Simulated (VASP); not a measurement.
# MnGa4 (Im-3m) in VASP: further runs

MnGa4 is run at these levels: PBEsol+D3(BJ), PBEsol; tasks: single point.

Everything below comes from runs of VASP 6.6.1. Logs are shortened: lines on timing, memory, paths and dates and some standing lists are left out, and cuts for length are marked.

## (1) The cell of the first run

The structure is cubic, space group Im-3m (No. 229). Conventional cell: a = 5.458 Å, b = 5.458 Å, c = 5.458 Å, α = 90.00°, β = 90.00°, γ = 90.00°. Within 3.1 Å of Mn (site symmetry m-3m) lie 8 Ga at 2.36 Å. Within 3.1 Å of Ga (site symmetry -3m) lie 2 Mn at 2.36 Å and 6 Ga at 2.73 Å.

## (2) Single point, PBEsol+D3(BJ), collinear spin, ferromagnetic start

Input file INCAR:

```
SYSTEM = MnGa4
PREC = Accurate
ENCUT = 520
EDIFF = 1E-7
ISMEAR = -1
SIGMA = 0.1
LREAL = .False.
LASPH = .True.
NELM = 150
ALGO = Normal
ISIF = 2
LWAVE = .False.
LCHARG = .False.
ISPIN = 2
MAGMOM = 4 0 0 0 0
LORBIT = 11
LMAXMIX = 4
GGA = PS
IVDW = 12
NBANDS = 44
```

Input file KPOINTS:

```
Automatic mesh
0
Gamma
  8 8 8
  0 0 0
```

Input file POSCAR:

```
MnGa4
1.0
   -2.7288427329      2.7288427329      2.7288427329
    2.7288427329     -2.7288427329      2.7288427329
    2.7288427329      2.7288427329     -2.7288427329
Mn Ga
1 4
Direct
    0.0000000000      0.0000000000      0.0000000000
    0.0000000000      0.0000000000      0.5000000000
    0.0000000000      0.5000000000      0.0000000000
    0.5000000000      0.0000000000      0.0000000000
    0.5000000000      0.5000000000      0.5000000000
```

Potentials or basis: VASP PAW PBE potentials, release 64 (Mn_pv, Ga_d).

Run with:

```console
$ cat potpaw_PBE.64/Mn_pv/POTCAR potpaw_PBE.64/Ga_d/POTCAR > POTCAR
$ mpirun -np 1 vasp_std > vasp.out
```

OUTCAR:

```text
SYSTEM = MnGa4
   PREC = Accurate
   ENCUT = 520
   EDIFF = 1E-7
   ISMEAR = -1
   LREAL = .False.
   LASPH = .True.
   NELM = 150
   ISIF = 2
   ISPIN = 2
   LORBIT = 11
   GGA = PS
   IVDW = 12
 IVDW          = 12

 ion  position               nearest neighbor table
   1  0.000  0.000  0.000-   2 2.36   3 2.36   4 2.36   5 2.36   2 2.36   3 2.36   4 2.36   5 2.36

   2  0.000  0.000  0.500-   1 2.36   1 2.36   4 2.73   5 2.73   3 2.73   3 2.73   4 2.73   5 2.73

   3  0.000  0.500  0.000-   1 2.36   1 2.36   4 2.73   5 2.73   2 2.73   2 2.73   5 2.73   4 2.73

   4  0.500  0.000  0.000-   1 2.36   1 2.36   3 2.73   5 2.73   5 2.73   2 2.73   2 2.73   3 2.73

   5  0.500  0.500  0.500-   1 2.36   1 2.36   3 2.73   4 2.73   4 2.73   3 2.73   2 2.73   2 2.73

  LATTYP: Found a body centered cubic cell.
 ALAT       =     5.4576854658

  Lattice vectors:

 A1 = (  -2.7288427329,   2.7288427329,   2.7288427329)
 A2 = (   2.7288427329,  -2.7288427329,   2.7288427329)
 A3 = (   2.7288427329,   2.7288427329,  -2.7288427329)

Analysis of symmetry for initial positions (statically):
=====================================================================
 Subroutine PRICEL returns:
 Original cell was already a primitive cell.

 Routine SETGRP: Setting up the symmetry group for a
 body centered cubic supercell.

 Subroutine GETGRP returns: Found 48 space group operations
 (whereof 48 operations were pure point group operations)
 out of a pool of 48 trial point group operations.

The static configuration has the point symmetry O_h .

Analysis of symmetry for dynamics (positions and initial velocities):
=====================================================================
 Subroutine PRICEL returns:
 Original cell was already a primitive cell.

 Routine SETGRP: Setting up the symmetry group for a
 body centered cubic supercell.

 Subroutine GETGRP returns: Found 48 space group operations
 (whereof 48 operations were pure point group operations)
 out of a pool of 48 trial point group operations.

The dynamic configuration has the point symmetry O_h .

Analysis of structural, dynamic, and magnetic symmetry:
=====================================================================
 Subroutine PRICEL returns:
 Original cell was already a primitive cell.

 Routine SETGRP: Setting up the symmetry group for a
 body centered cubic supercell.

 Subroutine GETGRP returns: Found 48 space group operations
 (whereof 48 operations were pure point group operations)
 out of a pool of 48 trial point group operations.

The overall configuration has the point symmetry O_h .

 Subroutine INISYM returns: Found 48 space group operations
[... 134 lines left out ...]
 spin polarized calculation
  energy-cutoff  :      520.00
  volume of cell :       81.28
 maximum number of plane-waves:      2214
   NGX = 17   NGY = 17   NGZ = 17

 number of electron      65.0000061 magnetization       0.4784438

 Free energy of the ion-electron system (eV)
  ---------------------------------------------------
  ext. energy  EPLUGINS =         0.00000000
  ---------------------------------------------------
  free energy    TOTEN  =       -24.08108178 eV

  energy without entropy =      -24.00279077  energy(sigma->0) =      -24.04193627

 E-fermi :   6.5974     XC(G=0): -11.6948

 val. band max:        6.5915498660   @ k =   0.2500   0.0000   0.0000
 cond. band min:       6.6358632756   @ k =  -0.3750   0.3750   0.3750
 fundamental gap:      0.0443134097
 Fermi energy:         6.5973726256

 spin component 1

 k-point     1 :       0.0000    0.0000    0.0000
  band No.  band energies     occupation
      1     -41.5062      1.00000
      2     -41.5062      1.00000
      3     -41.5061      1.00000
      4      -8.7443      1.00000
      5      -8.7443      1.00000
      6      -8.6532      1.00000
[... 1117 lines left out ...]
     43      16.3413      0.00000
     44      16.7727      0.00000

 [... further k-points ...]

 spin component 2

 k-point     1 :       0.0000    0.0000    0.0000
  band No.  band energies     occupation
      1     -40.9922      1.00000
      2     -40.9922      1.00000
      3     -40.9922      1.00000
      4      -8.7457      1.00000
      5      -8.7457      1.00000
      6      -8.6543      1.00000
[... 1117 lines left out ...]
     43      16.3894      0.00000
     44      16.8066      0.00000

 [... further k-points ...]

------------------------ aborting loop because EDIFF is reached ----------------------------------------

 Edisp (eV)   -1.61467

 E8    (eV) :    -1.1151

  FORCE on cell =-STRESS in cart. coord.  units (eV):
  Direction    XX          YY          ZZ          XY          YZ          ZX
  --------------------------------------------------------------------------------------
  -------------------------------------------------------------------------------------
  Total       0.06835     0.06835     0.06835     0.00000    -0.00000    -0.00000
  in kB       1.34725     1.34725     1.34725     0.00000    -0.00000    -0.00000
  external pressure =        1.35 kB  Pullay stress =        0.00 kB

 VOLUME and BASIS-vectors are now :
 -----------------------------------------------------------------------------
  energy-cutoff  :      520.00
  volume of cell :       81.28
      direct lattice vectors                 reciprocal lattice vectors
    -2.728842733  2.728842733  2.728842733     0.000000000  0.183227855  0.183227855
     2.728842733 -2.728842733  2.728842733     0.183227855  0.000000000  0.183227855
     2.728842733  2.728842733 -2.728842733     0.183227855  0.183227855  0.000000000

 POSITION                                       TOTAL-FORCE (eV/Angst)
 -----------------------------------------------------------------------------------
      0.00000      0.00000      0.00000        -0.000000      0.000000     -0.000000
      1.36442      1.36442     -1.36442         0.000000      0.000000     -0.000000
      1.36442     -1.36442      1.36442         0.000000     -0.000000      0.000000
     -1.36442      1.36442      1.36442        -0.000000      0.000000     -0.000000
      1.36442      1.36442      1.36442         0.000000     -0.000000      0.000000
 -----------------------------------------------------------------------------------
    total drift:                                0.000000     -0.000000      0.000000

  FREE ENERGIE OF THE ION-ELECTRON SYSTEM (eV)
  ---------------------------------------------------
  free  energy   TOTEN  =       -25.6957481276 eV

  energy  without entropy=      -25.6174571182  energy(sigma->0) =      -25.65660262

 total charge

# of ion       s       p       d       tot
------------------------------------------
    1        0.352   6.394   5.372  12.119
    2        0.954   0.800   9.982  11.736
    3        0.954   0.800   9.982  11.736
    4        0.954   0.800   9.982  11.736
    5        0.954   0.800   9.982  11.736
--------------------------------------------------
tot          4.167   9.593  45.300  59.061

 magnetization (x)

# of ion       s       p       d       tot
------------------------------------------
    1        0.001   0.001   0.484   0.487
    2       -0.005  -0.003  -0.000  -0.009
    3       -0.005  -0.003  -0.000  -0.009
    4       -0.005  -0.003  -0.000  -0.009
    5       -0.005  -0.003  -0.000  -0.009
--------------------------------------------------
tot         -0.020  -0.011   0.483   0.452
```

OSZICAR:

```text
N       E                     dE             d eps       ncg     rms          rms(c)
DAV:   1     0.578049270710E+03    0.57805E+03   -0.30847E+04  5676   0.278E+03
DAV:   2     0.605562179084E+02   -0.51749E+03   -0.49234E+03  5128   0.616E+02
DAV:   3    -0.207760445240E+02   -0.81332E+02   -0.78766E+02  5640   0.189E+02
DAV:   4    -0.242237543920E+02   -0.34477E+01   -0.34237E+01  6036   0.428E+01
DAV:   5    -0.243068379780E+02   -0.83084E-01   -0.83030E-01  6752   0.633E+00    0.205E+01
DAV:   6    -0.274347315507E+02   -0.31279E+01   -0.10516E+01  5400   0.267E+01    0.202E+01
DAV:   7    -0.244132871597E+02    0.30214E+01   -0.78797E+00  5420   0.258E+01    0.738E+00
DAV:   8    -0.241093631073E+02    0.30392E+00   -0.10352E+00  5320   0.697E+00    0.348E+00
DAV:   9    -0.240900632204E+02    0.19300E-01   -0.11374E-01  5828   0.195E+00    0.844E-01
DAV:  10    -0.240803389711E+02    0.97242E-02   -0.32562E-02  5864   0.126E+00    0.538E-01
DAV:  11    -0.240810152938E+02   -0.67632E-03   -0.53517E-03  5532   0.617E-01    0.185E-01
DAV:  12    -0.240810512831E+02   -0.35989E-04   -0.36662E-04  6676   0.123E-01    0.655E-02
DAV:  13    -0.240810718345E+02   -0.20551E-04   -0.70393E-05  6212   0.500E-02    0.298E-02
DAV:  14    -0.240810785625E+02   -0.67280E-05   -0.13993E-05  5796   0.253E-02    0.151E-02
DAV:  15    -0.240810812445E+02   -0.26820E-05   -0.52634E-06  5360   0.130E-02    0.487E-03
DAV:  16    -0.240810817441E+02   -0.49962E-06   -0.95436E-07  4864   0.516E-03    0.225E-03
DAV:  17    -0.240810817766E+02   -0.32573E-07   -0.11980E-07  3764   0.221E-03
   1 F= -.25695748E+02 E0= -.25656603E+02  d E =-.782910E-01  mag=     0.4788
```

stdout:

```text
POSCAR found type information on POSCAR MnGa
 POSCAR found :  2 types and       5 ions
 scaLAPACK will be used
 -----------------------------------------------------------------------------
|                                                                             |
|                                                                             |
|     You enforced a specific xc type in the INCAR file but a different       |
|     I HOPE YOU KNOW WHAT YOU ARE DOING!                                     |
|                                                                             |
 -----------------------------------------------------------------------------

 LDA part: xc-table for (Slater+PW92), standard interpolation
 POSCAR, INCAR and KPOINTS ok, starting setup
 FFT: planning ... GRIDC
 FFT: planning ... GRID_SOFT
 FFT: planning ... GRID
 WAVECAR not read
 entering main loop
```

It took 3.5 min on 1 thread of Intel Xeon Platinum 8488C (Sapphire Rapids), shared host; peak memory 0.35 GiB.

What came out:

| Quantity | Value |
| --- | --- |
| Free energy | -25.6957 eV |
| Pressure | 0.1 GPa |
| Net moment | 0.48 μB per cell |
| Site moments | Mn +0.49; Ga -0.01 μB |
| Valence electrons inside the program's atomic spheres | Mn 12.12; Ga 11.74 |
| Dispersion energy per atom | -0.323 eV |

Caveat: the PAW data sets were made with another functional, which shifts forces and pressure a little.

## (3) Single point, PBEsol, collinear spin, ferromagnetic start

This run uses another cell than the first one, of 16.73 Å³/atom.

Edit INCAR of step 2 so:

```diff
@@ -12,3 +12,3 @@
 LWAVE = .False.
-LCHARG = .False.
+LCHARG = .True.
 ISPIN = 2
@@ -18,3 +18,4 @@
 GGA = PS
-IVDW = 12
+LELF = .True.
+LVHAR = .True.
 NBANDS = 44
```

KPOINTS is that of step 2.

Edit POSCAR of step 2 so:

```diff
@@ -2,5 +2,5 @@
 1.0
-   -2.7288427329      2.7288427329      2.7288427329
-    2.7288427329     -2.7288427329      2.7288427329
-    2.7288427329      2.7288427329     -2.7288427329
+   -2.7552388792      2.7552388792      2.7552388792
+    2.7552388792     -2.7552388792      2.7552388792
+    2.7552388792      2.7552388792     -2.7552388792
 Mn Ga
```

Potentials or basis: VASP PAW PBE potentials, release 64 (Mn_pv, Ga_d).

Run with:

```console
$ cat potpaw_PBE.64/Mn_pv/POTCAR potpaw_PBE.64/Ga_d/POTCAR > POTCAR
$ mpirun -np 1 vasp_std > vasp.out
```

Wall time 3.8 min (1 thread of Intel Xeon Platinum 8488C (Sapphire Rapids), shared host); peak memory 0.33 GiB.

Results (log left out):

```yaml
Free_energy: -24.1068 eV
Pressure: 0.1 GPa
Net_moment: 0.52 μB per cell
Site_moments: Mn +0.54; Ga -0.01 μB
Valence_electrons_inside_the_program's_atomic_spheres: Mn 12.06; Ga 11.70
```

Levels at points of the mesh, in eV from the Fermi level:
Spin up:
| k point | band 29 | band 30 | band 31 | band 32 | band 33 | band 34 | band 35 | band 36 | band 37 | band 38 |
| --- | --- | --- | --- | --- | --- | --- | --- | --- | --- | --- |
| (0.00, 0.00, 0.00) | -1.91 | -1.91 | -1.43 | -1.43 | -1.17 | -1.17 | -1.17 | 1.45 | 1.45 | 1.45 |
| (0.50, 0.00, 0.00) | -2.43 | -2.14 | -1.92 | -1.84 | 0.34 | 0.44 | 1.10 | 2.56 | 2.72 | 4.09 |
| (0.50, 0.50, 0.50) | -5.05 | -2.50 | -2.50 | -2.50 | -0.19 | -0.19 | 2.57 | 3.66 | 3.66 | 3.66 |
Spin down:
```csv
k point,band 28,band 29,band 30,band 31,band 32,band 33,band 34,band 35,band 36,band 37
"(0.00, 0.00, 0.00)",-1.91,-1.91,-1.91,-1.15,-1.15,-1.15,-0.87,-0.87,1.73,1.73
"(0.50, 0.00, 0.00)",-3.40,-2.42,-1.87,-1.56,-1.37,0.75,0.76,1.12,2.57,2.92
"(0.50, 0.50, 0.50)",-4.97,-4.97,-2.27,-2.27,-2.27,0.43,0.43,2.55,3.78,3.78
```

Caveat: the PAW data sets were made with another functional, which shifts forces and pressure a little.
